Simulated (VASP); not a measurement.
# MgSi15C16 (a cell with a defect) in VASP: a series of runs, part 3 of 3

VASP 6.6.1. Earlier steps stand in the parts before.

### 4 Single point, PBE

INCAR reads:

```
SYSTEM = MgSi15C16
  ALGO = Normal
  EDIFF = 1E-6
  ENCUT = 520
  GGA = PE
  GGA_COMPAT = .False.
  ISIF = 2
  ISMEAR = 0
  LASPH = .True.
  LCHARG = .False.
  LREAL = Auto
  LWAVE = .False.
  NBANDS = 85
  NELECT = 128.0
  NELM = 120
  PREC = Accurate
  SIGMA = 0.01
```

KPOINTS reads:

```
Automatic mesh
0
Gamma
  1 1 1
  0.25 0.25 0.25
```

POSCAR reads:

```
MgSi15C16
1.0
   -4.3797050000      4.3797050000     -4.3797050000
    4.3797050000      4.3797050000      4.3797050000
    4.3797050000     -4.3797050000     -4.3797050000
Si Mg C
15 1 16
Direct
   -0.0038691340     -0.0048098370      0.7496874517
    0.0034386174      0.2490574396      0.5040196360
    0.0034581049      0.5029541922      0.2501621377
   -0.0038634662      0.7486274200     -0.0037239286
    0.2500143599      0.0025070998      0.5040163359
    0.2500456483      0.5029798120      0.0036086249
    0.2500219100      0.7490784715      0.7501442606
    0.5038859321      0.0025114584      0.2501706063
    0.5038975117      0.2490790084      0.0035907509
    0.4965890364      0.4956446728      0.7505884680
    0.4965700363      0.7494887538      0.4967198680
    0.7495744418     -0.0047920906     -0.0037311818
    0.7500395541      0.2490841561      0.7501532953
    0.7504276346      0.4956175265      0.4967127221
    0.7500087623      0.7490669904      0.2501320644
    0.2499551639      0.2490263571      0.2501171783
   -0.0253593995     -0.0263159085     -0.0252459086
   -0.0020900628      0.2490771079      0.7522413592
    0.0042278477      0.5011863758      0.5022858330
   -0.0020958554      0.7511856972      0.2501560998
    0.2500019411     -0.0030605113      0.7522373008
    0.2500113261      0.2490624394      0.5255044678
    0.2500154257      0.5244186812      0.2501496823
    0.2500281896      0.7512013180     -0.0019639830
    0.5021538282      0.0033009358      0.5023114248
    0.5253242984      0.2490572281      0.2501357725
    0.5021449654      0.5012035907      0.0043721186
    0.4958070304      0.7469846433      0.7480613150
    0.7521090438     -0.0030474357      0.2501554065
    0.7521297432      0.2490724306     -0.0019774035
    0.7479100272      0.4948542670      0.7480564898
    0.7479056091      0.7469467518      0.4958996500
```

Potentials or basis: VASP PAW PBE potentials, release 64 (Si, Mg, C).

On the command line:

```
$ cat potpaw_PBE.64/Si/POTCAR potpaw_PBE.64/Mg/POTCAR potpaw_PBE.64/C/POTCAR > POTCAR
$ mpirun -np 1 vasp_std > vasp.out
```

OUTCAR:

```text
SYSTEM = MgSi15C16
   EDIFF = 1E-6
   ENCUT = 520
   GGA = PE
   ISIF = 2
   ISMEAR = 0
   LASPH = .True.
   LREAL = Auto
   NELECT = 128.0
   NELM = 120
   PREC = Accurate

 ion  position               nearest neighbor table
   1  0.996  0.995  0.750-  17 1.82  32 1.90  21 1.92  18 1.92  12 3.05   4 3.05  15 3.09   2 3.09
                             5 3.09  11 3.09  14 3.09  13 3.10   7 3.10  16 3.10   9 3.15   6 3.15
   2  0.003  0.249  0.504-  22 1.82  18 1.90  29 1.91  19 1.92   5 3.05  10 3.05  13 3.09   1 3.09
                             8 3.09  14 3.09   6 3.09  15 3.10   7 3.10  16 3.10  12 3.14   3 3.14
   3  0.003  0.503  0.250-  23 1.82  20 1.90  30 1.92  19 1.92  11 3.05   6 3.05  15 3.09   5 3.09
                             4 3.09   9 3.09  14 3.09   7 3.10  13 3.10  16 3.10  12 3.14   2 3.14
   4  0.996  0.749  0.996-  17 1.82  31 1.90  20 1.92  24 1.92  12 3.05   1 3.05  13 3.09  10 3.09
                             6 3.09   3 3.09  14 3.09  15 3.10   7 3.10  16 3.10   5 3.14   8 3.14
   5  0.250  0.003  0.504-  22 1.82  21 1.90  20 1.91  25 1.92   2 3.05  10 3.05   7 3.09   3 3.09
                             1 3.09  11 3.09   9 3.09  15 3.10  13 3.10  16 3.10   8 3.14   4 3.14
   6  0.250  0.503  0.004-  23 1.82  24 1.90  27 1.92  18 1.92  11 3.05   3 3.05   8 3.09   7 3.09
                             4 3.09  10 3.09   2 3.09  15 3.10  13 3.10  16 3.10   9 3.14   1 3.15
   7  0.250  0.749  0.750-  21 1.88  28 1.88  19 1.88  24 1.88  12 3.09   5 3.09   6 3.09  14 3.09
                            11 3.10   3 3.10   9 3.10  10 3.10   1 3.10   4 3.10   2 3.10   8 3.10
   8  0.504  0.003  0.250-  26 1.82  29 1.90  24 1.92  25 1.92  14 3.05   9 3.05   6 3.09  15 3.09
                             2 3.09  11 3.09  12 3.09  13 3.10   7 3.10  16 3.10   5 3.14   4 3.14
   9  0.504  0.249  0.004-  26 1.82  30 1.90  27 1.92  21 1.92  14 3.05   8 3.05  12 3.09  13 3.09
[... 17 lines left out ...]
  19  0.004  0.501  0.502-   7 1.88  14 1.90   2 1.92   3 1.92
  20  0.998  0.751  0.250-  15 1.88   3 1.90   5 1.91   4 1.92
  21  0.250  0.997  0.752-   7 1.88   5 1.90   1 1.92   9 1.92
  22  0.250  0.249  0.526-   5 1.82   2 1.82  10 1.82  16 2.09
[... 8 lines left out ...]
  31  0.748  0.495  0.748-  13 1.88   4 1.90  10 1.91  14 1.92
  32  0.748  0.747  0.496-  15 1.88   1 1.90  14 1.92  11 1.92

  LATTYP: Found a body centered cubic cell.
 ALAT       =     8.7594100000

  Lattice vectors:

 A1 = (  -4.3797050000,   4.3797050000,  -4.3797050000)
 A2 = (   4.3797050000,   4.3797050000,   4.3797050000)
 A3 = (   4.3797050000,  -4.3797050000,  -4.3797050000)

Analysis of symmetry for initial positions (statically):
=====================================================================
 Subroutine PRICEL returns:
 Original cell was already a primitive cell.

 Routine SETGRP: Setting up the symmetry group for a
 body centered cubic supercell.

 Subroutine GETGRP returns: Found  1 space group operations
 (whereof  1 operations were pure point group operations)
 out of a pool of 48 trial point group operations.

The static configuration has the point symmetry C_1 .

Analysis of symmetry for dynamics (positions and initial velocities):
=====================================================================
 Subroutine PRICEL returns:
 Original cell was already a primitive cell.

 Routine SETGRP: Setting up the symmetry group for a
 body centered cubic supercell.

 Subroutine GETGRP returns: Found  1 space group operations
 (whereof  1 operations were pure point group operations)
 out of a pool of 48 trial point group operations.

The dynamic configuration has the point symmetry C_1 .

[... 112 lines left out ...]

 Following reciprocal coordinates:
            Coordinates               Weight
  0.250000  0.250000  0.250000      2.000000
   k-points           NKPTS =      1   k-points in BZ     NKDIM =      1   number of bands    NBANDS=     85
   number of dos      NEDOS =    301   number of ions     NIONS =     32
   total plane-waves  NPLWV = 175616
   dimension x,y,z NGX =    56 NGY =   56 NGZ =   56
   dimension x,y,z NGXF=   112 NGYF=  112 NGZF=  112
   ions per type =              15   1  16
   NGX,Y,Z   is equivalent  to a cutoff of  12.27, 12.27, 12.27 a.u.
   NGXF,Y,Z  is equivalent  to a cutoff of  24.55, 24.55, 24.55 a.u.
 SYSTEM =  MgSi15C16
   PREC   = accura    normal or accurate (medium, high low for compatibility)
   ISTART =      0    job   : 0-new  1-cont  2-samecut
   ICHARG =      2    charge: 1-file 2-atom 10-const
   ISPIN  =      1    spin polarized calculation?
   LNONCOLLINEAR =      F non collinear calculations
   LSORBIT =      F    spin-orbit coupling
   LASPH  =      T    aspherical Exc in radial PAW
   ENCUT  =  520.0 eV  38.22 Ry    6.18 a.u.  14.10 14.10 14.10*2*pi/ulx,y,z
   NELM   =    120;   NELMIN=  2; NELMDL= -5     # of ELM steps
   EDIFF  = 0.1E-05   stopping-criterion for ELM
   LREAL  =      T    real-space projection
   EDIFFG = 0.1E-04   stopping-criterion for IOM
   NSW    =      0    number of steps for IOM
[... 5 lines left out ...]
   TEBEG  =    0.0;   TEEND  =   0.0 temperature during run
   PSTRESS=    0.0 pullay stress
   NELECT =     128.0000    total number of electrons
   NUPDOWN=      -1.0000    fix difference up-down
   EMIN   =  10.00;   EMAX   =-10.00  energy-range for DOS
   EFERMI =   0.00;   METHOD = LEGACY
   ISMEAR =     0;   SIGMA  =   0.01  broadening in eV -4-tet -1-fermi 0-gaus
   EFERMI_NEDOS =   21; number of points for ismear=-14 and -15
   IALGO  =     38    algorithm
   IMIX   =      4    mixing-type and parameters
     AMIX     =   0.40;   BMIX     =  1.00
     AMIX_MAG =   1.60;   BMIX_MAG =  1.00
  volume/ion in A,a.u.               =      10.50        70.87
  Fermi-wavevector in a.u.,A,eV,Ry     =   1.186716  2.242567 19.161000  1.408294
  Thomas-Fermi vector in A             =   2.322882
   LORBIT       =      0    0 simple, 1 ext, 2 COOP (PROOUT), +10 PAW based schemes
   GGA     = PE    functional components
   LHFCALC =     F    Hartree Fock is set to
   AEXX    =    0.0000 exact exchange contribution
   IVDW    =     0    specifies the selected vdW correction
   LEPSILON=     F    determine dielectric tensor
   LRPA    =     F    only Hartree local field effects (RPA)
 non-spin polarized calculation
 Gauss-broadening in eV      SIGMA  =   0.01
  energy-cutoff  :      520.00
  volume of cell :      336.04
 maximum number of plane-waves:      9024
 NGX is ok and might be reduce to    56
   NGX = 29   NGY = 29   NGZ = 29

 number of electron     127.9999996 magnetization

 Free energy of the ion-electron system (eV)
  ---------------------------------------------------
  ext. energy  EPLUGINS =         0.00000000
  ---------------------------------------------------
  free energy    TOTEN  =      -214.96993778 eV

  energy without entropy =     -214.96993778  energy(sigma->0) =     -214.96993778

 E-fermi :   8.0613     XC(G=0): -11.2958

 val. band max:        8.0113952440   @ k =   0.2500   0.2500   0.2500
 cond. band min:      11.2307342539   @ k =   0.2500   0.2500   0.2500
 fundamental gap:      3.2193390099
 Fermi energy:         8.0613149656

 k-point     1 :       0.2500    0.2500    0.2500
  band No.  band energies     occupation
      1      -6.5111      2.00000
      2      -6.5110      2.00000
      3      -6.5108      2.00000
      4      -5.9721      2.00000
      5      -3.8133      2.00000
      6      -3.8131      2.00000
[... 68 lines left out ...]
     75      11.7992      0.00000
     76      12.1032      0.00000
 [bands above 76 left out]

------------------------ aborting loop because EDIFF is reached ----------------------------------------

  FORCE on cell =-STRESS in cart. coord.  units (eV):
  Direction    XX          YY          ZZ          XY          YZ          ZX
  --------------------------------------------------------------------------------------
  -------------------------------------------------------------------------------------
  Total       32.9047794     32.9034244     32.9036006     -0.0054876     -0.0063759     -0.0110642
  in kB      156.8826790    156.8762186    156.8770589     -0.0261635     -0.0303991     -0.0527515
  external PRESSURE =     156.8786522 kB  Pullay stress =       0.0000000 kB

 VOLUME and BASIS-vectors are now :
 -----------------------------------------------------------------------------
  energy-cutoff  :      520.00
  volume of cell :      336.04
      direct lattice vectors                 reciprocal lattice vectors
    -4.379705000  4.379705000 -4.379705000     0.000000000  0.114162940 -0.114162940
     4.379705000  4.379705000  4.379705000     0.114162940  0.114162940  0.000000000
     4.379705000 -4.379705000 -4.379705000     0.114162940  0.000000000 -0.114162940

 POSITION                                       TOTAL-FORCE (eV/Angst)
 -----------------------------------------------------------------------------------
      3.27929      5.43799     -3.28753         0.003942     -0.002260     -0.005260
      3.28320     -1.10160     -1.13172        -0.004552      0.007236     -0.002357
      3.28328      1.12230      1.09201        -0.004020     -0.000461     -0.004537
      3.27938      3.27816     -5.44741         0.003645      0.006163      0.001011
      1.12343     -1.10147     -3.29145         0.002227      0.004030      0.002299
      1.12358      3.28222      1.09197        -0.000508     -0.006588     -0.002529
[... 24 lines left out ...]
      2.16796      2.16667     -4.38458         0.007652      0.007505     -0.002602
      2.16769      4.37512     -2.17609         0.011475      0.002382     -0.009655
 -----------------------------------------------------------------------------------
    total drift:                               -0.005499     -0.010558     -0.012170

  FREE ENERGIE OF THE ION-ELECTRON SYSTEM (eV)
  ---------------------------------------------------
  free  energy   TOTEN  =      -214.9699377818 eV

  energy  without entropy=     -214.9699377818  energy(sigma->0) =     -214.96993778
```

Wall time 58 s (1 thread of Intel Xeon 8481C, shared host); peak memory 0.4 GiB.

What came out:

```yaml
Free_energy: -214.9699 eV
Largest_force: 0.016 eV/Å
```

Forces in eV/Å, atoms in the order of the input:
```
Si   0.004 -0.002 -0.005
Si  -0.005  0.007 -0.002
Si  -0.004  0.000 -0.005
Si   0.004  0.006  0.001
Si   0.002  0.004  0.002
Si  -0.001 -0.007 -0.003
Si   0.001 -0.002  0.000
Si   0.004  0.002  0.005
Si   0.004 -0.006 -0.001
Si  -0.005 -0.004  0.006
Si  -0.004 -0.001  0.000
Si  -0.003  0.004 -0.007
Si   0.000 -0.002  0.000
Si  -0.003 -0.002  0.005
Si   0.001  0.000 -0.002
Mg   0.000  0.002  0.000
C   -0.002 -0.005  0.009
C   -0.006  0.008  0.002
C    0.002 -0.009  0.011
C   -0.011 -0.001 -0.009
C   -0.002  0.012  0.009
C    0.010 -0.002 -0.003
C    0.001  0.000  0.001
C   -0.003 -0.010 -0.010
C   -0.012 -0.009  0.003
C   -0.006  0.009 -0.007
C   -0.009  0.003  0.009
C    0.003  0.007 -0.009
C    0.008 -0.001  0.008
C    0.011 -0.010  0.003
C    0.008  0.008 -0.003
C    0.011  0.002 -0.010
```

Levels at points of the mesh, in eV from the Fermi level:
```tsv
k point	band 60	band 61	band 62	band 63	band 64	band 65	band 66	band 67	band 68	band 69
(0.25, 0.25, 0.25)	-1.02	-1.02	-0.05	-0.05	-0.05	3.17	3.17	3.17	3.24	3.24
```

Caveat: the k points lie up to 1.01 Å⁻¹ apart, too coarse for converged energies, forces and pressures; the cell carries a net charge on a neutralising background, which shifts energy and pressure; the cell is charged against a uniform background, so pressure and absolute levels hang on convention.
